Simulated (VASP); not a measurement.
# TiCd (P4/nmm) in VASP: notebook

TiCd is run at these levels: PBEsol; tasks: electric field gradients.

Program: VASP 6.6.1. These are calculated values, not measurements. Logs are shortened: lines on timing, memory, paths and dates and some standing lists are left out, and cuts for length are marked.

## (1) The cell of the first run

The structure is tetragonal, space group P4/nmm (No. 129). Conventional cell: a = 2.845 Å, b = 2.845 Å, c = 8.771 Å, α = 90.00°, β = 90.00°, γ = 90.00°. Within 3.6 Å of Ti (site symmetry 4mm) lie 8 Ti at 2.76 to 2.84 Å and 4 Cd at 3.05 Å. Within 3.7 Å of Cd (site symmetry 4mm) lie 8 Cd at 2.84 to 3.04 Å and 4 Ti at 3.05 Å.

## (2) Electric field gradients, PBEsol (17.75 Å³/atom)

Input file INCAR:

```
ALGO = Normal
EDIFF = 1E-8
ENCUT = 520
GGA = PS
ISIF = 2
ISMEAR = -1
LASPH = T
LCHARG = F
LEFG = T
LREAL = F
LWAVE = F
NBANDS = 32
NELM = 80
PREC = Accurate
SIGMA = 0.08
```

Input file KPOINTS:

```
k-points
0
Gamma
  11 11 4
```

Input file POSCAR:

```
TiCd
1.0
    2.8447180597      0.0000000000      0.0000000000
    0.0000000000      2.8447180597      0.0000000000
    0.0000000000      0.0000000000      8.7712140174
Ti Cd
2 2
Direct
    0.0000000000      0.5000000000      0.6080000000
    0.5000000000      0.0000000000      0.3920000000
    0.0000000000      0.5000000000      0.1300000000
    0.5000000000      0.0000000000      0.8700000000
```

Potentials or basis: VASP PAW PBE potentials, release 64 (Ti_sv, Cd).

Started as:

```console
> cat potpaw_PBE.64/Ti_sv/POTCAR potpaw_PBE.64/Cd/POTCAR > POTCAR
> mpirun -np 1 vasp_std > vasp.out
```

OUTCAR:

```text
EDIFF = 1E-8
   ENCUT = 520
   GGA = PS
   ISIF = 2
   ISMEAR = -1
   LASPH = T
   LREAL = F
   NELM = 80
   PREC = Accurate

 ion  position               nearest neighbor table
   1  0.000  0.500  0.608-   2 2.76   2 2.76   2 2.76   2 2.76   4 3.05   4 3.05   4 3.05   4 3.05

   2  0.500  0.000  0.392-   1 2.76   1 2.76   1 2.76   1 2.76   3 3.05   3 3.05   3 3.05   3 3.05

   3  0.000  0.500  0.130-   4 3.04   4 3.04   4 3.04   4 3.04   2 3.05   2 3.05   2 3.05   2 3.05

   4  0.500  0.000  0.870-   3 3.04   3 3.04   3 3.04   3 3.04   1 3.05   1 3.05   1 3.05   1 3.05

  LATTYP: Found a simple tetragonal cell.
 ALAT       =     2.8447180597
 C/A-ratio  =     3.0833333333

  Lattice vectors:

 A1 = (   2.8447180597,   0.0000000000,   0.0000000000)
 A2 = (   0.0000000000,   2.8447180597,   0.0000000000)
 A3 = (   0.0000000000,   0.0000000000,   8.7712140174)

Analysis of symmetry for initial positions (statically):
=====================================================================
 Subroutine PRICEL returns:
 Original cell was already a primitive cell.

 Routine SETGRP: Setting up the symmetry group for a
 simple tetragonal supercell.

 Subroutine GETGRP returns: Found 16 space group operations
 (whereof  8 operations were pure point group operations)
 out of a pool of 16 trial point group operations.

The static configuration has the point symmetry D_2d.
 The point group associated with its full space group is D_4h.

Analysis of symmetry for dynamics (positions and initial velocities):
=====================================================================
 Subroutine PRICEL returns:
 Original cell was already a primitive cell.

 Routine SETGRP: Setting up the symmetry group for a
 simple tetragonal supercell.

 Subroutine GETGRP returns: Found 16 space group operations
 (whereof  8 operations were pure point group operations)
 out of a pool of 16 trial point group operations.

The dynamic configuration has the point symmetry D_2d.
 The point group associated with its full space group is D_4h.

 Subroutine INISYM returns: Found 16 space group operations
 (whereof  8 operations are pure point group operations),
 and found     1 'primitive' translations

----------------------------------------------------------------------------------------

                                     Primitive cell

  volume of cell :      70.9804

  direct lattice vectors                    reciprocal lattice vectors
     2.844718060  0.000000000  0.000000000     0.351528685  0.000000000  0.000000000
     0.000000000  2.844718060  0.000000000     0.000000000  0.351528685  0.000000000
     0.000000000  0.000000000  8.771214017     0.000000000  0.000000000  0.114009303

  length of vectors
     2.844718060  2.844718060  8.771214017     0.351528685  0.351528685  0.114009303

  position of ions in fractional coordinates (direct lattice)
     0.000000000  0.500000000  0.608000000
     0.500000000  0.000000000  0.392000000
     0.000000000  0.500000000  0.130000000
     0.500000000  0.000000000  0.870000000

  ion indices of the primitive-cell ions
   primitive index   ion index
                 1           1
                 2           2
                 3           3
                 4           4

----------------------------------------------------------------------------------------

 KPOINTS: k-points

Automatic generation of k-mesh.
 Grid dimensions read from file:
 generate k-points for:   11   11    4

 Generating k-lattice:

  Cartesian coordinates                     Fractional coordinates (reciprocal lattice)
     0.031957153  0.000000000  0.000000000     0.090909091  0.000000000  0.000000000
     0.000000000  0.031957153  0.000000000     0.000000000  0.090909091  0.000000000
     0.000000000  0.000000000  0.028502326     0.000000000  0.000000000  0.250000000

  Length of vectors
     0.031957153  0.031957153  0.028502326

  Shift w.r.t. Gamma in fractional coordinates (k-lattice)
     0.000000000  0.000000000  0.000000000

 Subroutine IBZKPT returns following result:
 ===========================================

 Found     63 irreducible k-points:

 Following reciprocal coordinates:
            Coordinates               Weight
  0.000000  0.000000  0.000000      1.000000
  0.090909  0.000000  0.000000      4.000000
  0.181818  0.000000  0.000000      4.000000
  0.272727  0.000000  0.000000      4.000000
  0.363636  0.000000  0.000000      4.000000
  0.454545  0.000000  0.000000      4.000000
[... 16 lines left out ...]
  0.090909  0.000000  0.250000      8.000000
  0.181818  0.000000  0.250000      8.000000
 [... further k-points ...]
   k-points           NKPTS =     63   k-points in BZ     NKDIM =     63   number of bands    NBANDS=     32
   number of dos      NEDOS =    301   number of ions     NIONS =      4
   total plane-waves  NPLWV =  40320
   dimension x,y,z NGX =    24 NGY =   24 NGZ =   70
   dimension x,y,z NGXF=    48 NGYF=   48 NGZF=  140
   ions per type =               2   2
   NGX,Y,Z   is equivalent  to a cutoff of  14.03, 14.03, 13.27 a.u.
   NGXF,Y,Z  is equivalent  to a cutoff of  28.05, 28.05, 26.54 a.u.
 SYSTEM =  unknown system
   PREC   = accura    normal or accurate (medium, high low for compatibility)
   ISTART =      0    job   : 0-new  1-cont  2-samecut
   ICHARG =      2    charge: 1-file 2-atom 10-const
   ISPIN  =      1    spin polarized calculation?
   LNONCOLLINEAR =      F non collinear calculations
   LSORBIT =      F    spin-orbit coupling
   LASPH  =      T    aspherical Exc in radial PAW
   ENCUT  =  520.0 eV  38.22 Ry    6.18 a.u.   5.29  5.29 16.31*2*pi/ulx,y,z
   NELM   =     80;   NELMIN=  2; NELMDL= -5     # of ELM steps
   EDIFF  = 0.1E-07   stopping-criterion for ELM
   LREAL  =      F    real-space projection
   EDIFFG = 0.1E-06   stopping-criterion for IOM
   NSW    =      0    number of steps for IOM
   IBRION =     -1    ionic relax: 0-MD 1-quasi-New 2-CG
   NFREE  =      0    steps in history (QN), initial steepest desc. (CG)
   ISIF   =      2    stress and relaxation
   ISYM   =      2    0-nonsym 1-usesym 2-fastsym
   POTIM  = 0.5000    time-step for ionic-motion
   TEBEG  =    0.0;   TEEND  =   0.0 temperature during run
   PSTRESS=    0.0 pullay stress
   NELECT =      48.0000    total number of electrons
   NUPDOWN=      -1.0000    fix difference up-down
   EMIN   =  10.00;   EMAX   =-10.00  energy-range for DOS
   EFERMI =   0.00;   METHOD = LEGACY
   ISMEAR =    -1;   SIGMA  =   0.08  broadening in eV -4-tet -1-fermi 0-gaus
   EFERMI_NEDOS =   21; number of points for ismear=-14 and -15
   IALGO  =     38    algorithm
   IMIX   =      4    mixing-type and parameters
     AMIX     =   0.40;   BMIX     =  1.00
     AMIX_MAG =   1.60;   BMIX_MAG =  1.00
  volume/ion in A,a.u.               =      17.75       119.75
  Fermi-wavevector in a.u.,A,eV,Ry     =   1.436953  2.715447 28.093766  2.064834
  Thomas-Fermi vector in A             =   2.556084
   LORBIT       =      0    0 simple, 1 ext, 2 COOP (PROOUT), +10 PAW based schemes
   GGA     = PS    functional components
   LHFCALC =     F    Hartree Fock is set to
   AEXX    =    0.0000 exact exchange contribution
   IVDW    =     0    specifies the selected vdW correction
   LEPSILON=     F    determine dielectric tensor
   LRPA    =     F    only Hartree local field effects (RPA)
 non-spin polarized calculation
  energy-cutoff  :      520.00
  volume of cell :       70.98
 maximum number of plane-waves:      1930
 NGX is ok and might be reduce to    24
   NGX = 11   NGY = 11   NGZ = 33

 number of electron      48.0000000 magnetization

 Free energy of the ion-electron system (eV)
  ---------------------------------------------------
  ext. energy  EPLUGINS =         0.00000000
  ---------------------------------------------------
  free energy    TOTEN  =       -19.41158582 eV

  energy without entropy =      -19.35913989  energy(sigma->0) =      -19.38536285

 E-fermi :   5.9534     XC(G=0): -11.9024

 val. band max:        5.9394328773   @ k =   0.2727   0.1818   0.5000
 cond. band min:       5.9664577830   @ k =   0.4545   0.0909   0.0000
 fundamental gap:      0.0270249058
 Fermi energy:         5.9533545244

 k-point     1 :       0.0000    0.0000    0.0000
  band No.  band energies     occupation
      1     -50.6728      2.00000
      2     -50.5276      2.00000
      3     -27.1671      2.00000
      4     -26.8298      2.00000
      5     -26.8298      2.00000
      6     -26.7153      2.00000
[... 24 lines left out ...]
     31       8.9526      0.00000
     32       9.3411      0.00000

 k-point     2 :       0.0909    0.0000    0.0000
  band No.  band energies     occupation
      1     -50.6657      2.00000
      2     -50.5262      2.00000
      3     -27.1617      2.00000
      4     -26.8852      2.00000
      5     -26.8227      2.00000
      6     -26.6967      2.00000
[... 24 lines left out ...]
     31       9.2223      0.00000
     32       9.3486      0.00000

 k-point     3 :       0.1818    0.0000    0.0000
  band No.  band energies     occupation
      1     -50.6457      2.00000
      2     -50.5232      2.00000
      3     -27.1539      2.00000
      4     -26.9992      2.00000
      5     -26.8028      2.00000
      6     -26.7422      2.00000
[... 24 lines left out ...]
     31       9.2155      0.00000
     32       9.9929      0.00000

 k-point     4 :       0.2727    0.0000    0.0000
  band No.  band energies     occupation
      1     -50.6172      2.00000
      2     -50.5216      2.00000
      3     -27.1697      2.00000
      4     -27.1260      2.00000
      5     -26.8129      2.00000
      6     -26.7734      2.00000
[... 654 lines left out ...]
     31       8.9395      0.00000
     32       9.3410      0.00000

 k-point    23 :       0.0909    0.0000    0.2500
  band No.  band energies     occupation
      1     -50.6657      2.00000
      2     -50.5262      2.00000
      3     -27.1617      2.00000
      4     -26.8852      2.00000
      5     -26.8228      2.00000
      6     -26.6967      2.00000
[... 24 lines left out ...]
     31       9.1239      0.00000
     32       9.2239      0.00000

 k-point    24 :       0.1818    0.0000    0.2500
  band No.  band energies     occupation
      1     -50.6457      2.00000
      2     -50.5232      2.00000
      3     -27.1539      2.00000
      4     -26.9991      2.00000
      5     -26.8028      2.00000
      6     -26.7422      2.00000
[... 24 lines left out ...]
     31       9.2127      0.00000
     32       9.4201      0.00000

 [... further k-points ...]

------------------------ aborting loop because EDIFF is reached ----------------------------------------

  FORCE on cell =-STRESS in cart. coord.  units (eV):
  Direction    XX          YY          ZZ          XY          YZ          ZX
  --------------------------------------------------------------------------------------
  -------------------------------------------------------------------------------------
  Total        1.3439138      1.3439138      1.5289474      0.0000000     -0.0000000      0.0000000
  in kB       30.3349882     30.3349882     34.5115899      0.0000000     -0.0000000      0.0000000
  external PRESSURE =      31.7271888 kB  Pullay stress =       0.0000000 kB

 VOLUME and BASIS-vectors are now :
 -----------------------------------------------------------------------------
  energy-cutoff  :      520.00
  volume of cell :       70.98
      direct lattice vectors                 reciprocal lattice vectors
     2.844718060  0.000000000  0.000000000     0.351528685  0.000000000  0.000000000
     0.000000000  2.844718060  0.000000000     0.000000000  0.351528685  0.000000000
     0.000000000  0.000000000  8.771214017     0.000000000  0.000000000  0.114009303

 POSITION                                       TOTAL-FORCE (eV/Angst)
 -----------------------------------------------------------------------------------
      0.00000      1.42236      5.33290         0.000000      0.000000      0.370235
      1.42236      0.00000      3.43832         0.000000      0.000000     -0.370235
      0.00000      1.42236      1.14026         0.000000      0.000000      0.254268
      1.42236      0.00000      7.63096        -0.000000      0.000000     -0.254268
 -----------------------------------------------------------------------------------
    total drift:                                0.000000      0.000000      0.000000

  FREE ENERGIE OF THE ION-ELECTRON SYSTEM (eV)
  ---------------------------------------------------
  free  energy   TOTEN  =       -19.4115858161 eV

  energy  without entropy=      -19.3591398894  energy(sigma->0) =      -19.38536285

 Electric field gradients (V/A^2)
---------------------------------------------------------------------
 ion       V_xx      V_yy      V_zz      V_xy      V_xz      V_yz
---------------------------------------------------------------------
   1       1.529     1.529    -3.059     0.000    -0.000     0.000
   2       1.529     1.529    -3.059     0.000     0.000    -0.000
   3      20.340    20.340   -40.681    -0.000     0.000    -0.000
   4      20.340    20.340   -40.681    -0.000    -0.000    -0.000
---------------------------------------------------------------------

 Electric field gradients after diagonalization (V/A^2)
 (convention: |V_zz| > |V_xx| > |V_yy|)
----------------------------------------------------------------------
 ion       V_xx      V_yy      V_zz     asymmetry (V_yy - V_xx)/ V_zz
----------------------------------------------------------------------
   1       1.529     1.529    -3.059       0.000
   2       1.529     1.529    -3.059       0.000
   3      20.340    20.340   -40.681       0.000
   4      20.340    20.340   -40.681       0.000
----------------------------------------------------------------------

           NMR quadrupolar parameters

 Cq : quadrupolar parameter    Cq=e*Q*V_zz/h
 eta: asymmetry parameters     (V_yy - V_xx)/ V_zz
 Q  : nuclear electric quadrupole moment in mb (millibarn)
----------------------------------------------------------------------
 ion       Cq(MHz)       eta       Q (mb)
----------------------------------------------------------------------
   1      -0.007       0.000       1.000
   2      -0.007       0.000       1.000
   3      -0.098       0.000       1.000
   4      -0.098       0.000       1.000
----------------------------------------------------------------------
```

It took 2.3 min on 1 thread of Intel Xeon Platinum 8259CL at 2.50GHz (Skylake/Cascade Lake), shared host; peak memory 0.27 GiB.

Results:

- Free energy: -19.4116 eV
- Pressure: 3.2 GPa
- Largest force: 0.370 eV/Å
- Band gap on the k mesh: zero (bands 24 and 25 overlap by 0.60 eV)
- Largest electric field gradient by atom: Ti -3.1; Cd -40.7 V/Å²

Forces on the atoms (eV/Å):
```
Ti   0.000  0.000  0.370
Ti   0.000  0.000 -0.370
Cd   0.000  0.000  0.254
Cd   0.000  0.000 -0.254
```

Electric field gradients, principal values (V/Å²):
| atom | least | middle | greatest (by size) |
| --- | --- | --- | --- |
| 1 Ti | 1.529 | 1.529 | -3.059 |
| 2 Ti | 1.529 | 1.529 | -3.059 |
| 3 Cd | 20.340 | 20.340 | -40.681 |
| 4 Cd | 20.340 | 20.340 | -40.681 |

Caveat: the cell stands under pressure; without QUAD_EFG the Cq values of the log hold for a quadrupole moment of 1 mb, not for the nuclei; the PAW data sets were made with another functional, which shifts forces and pressure a little.

(Part 1 of 3 ends here.)
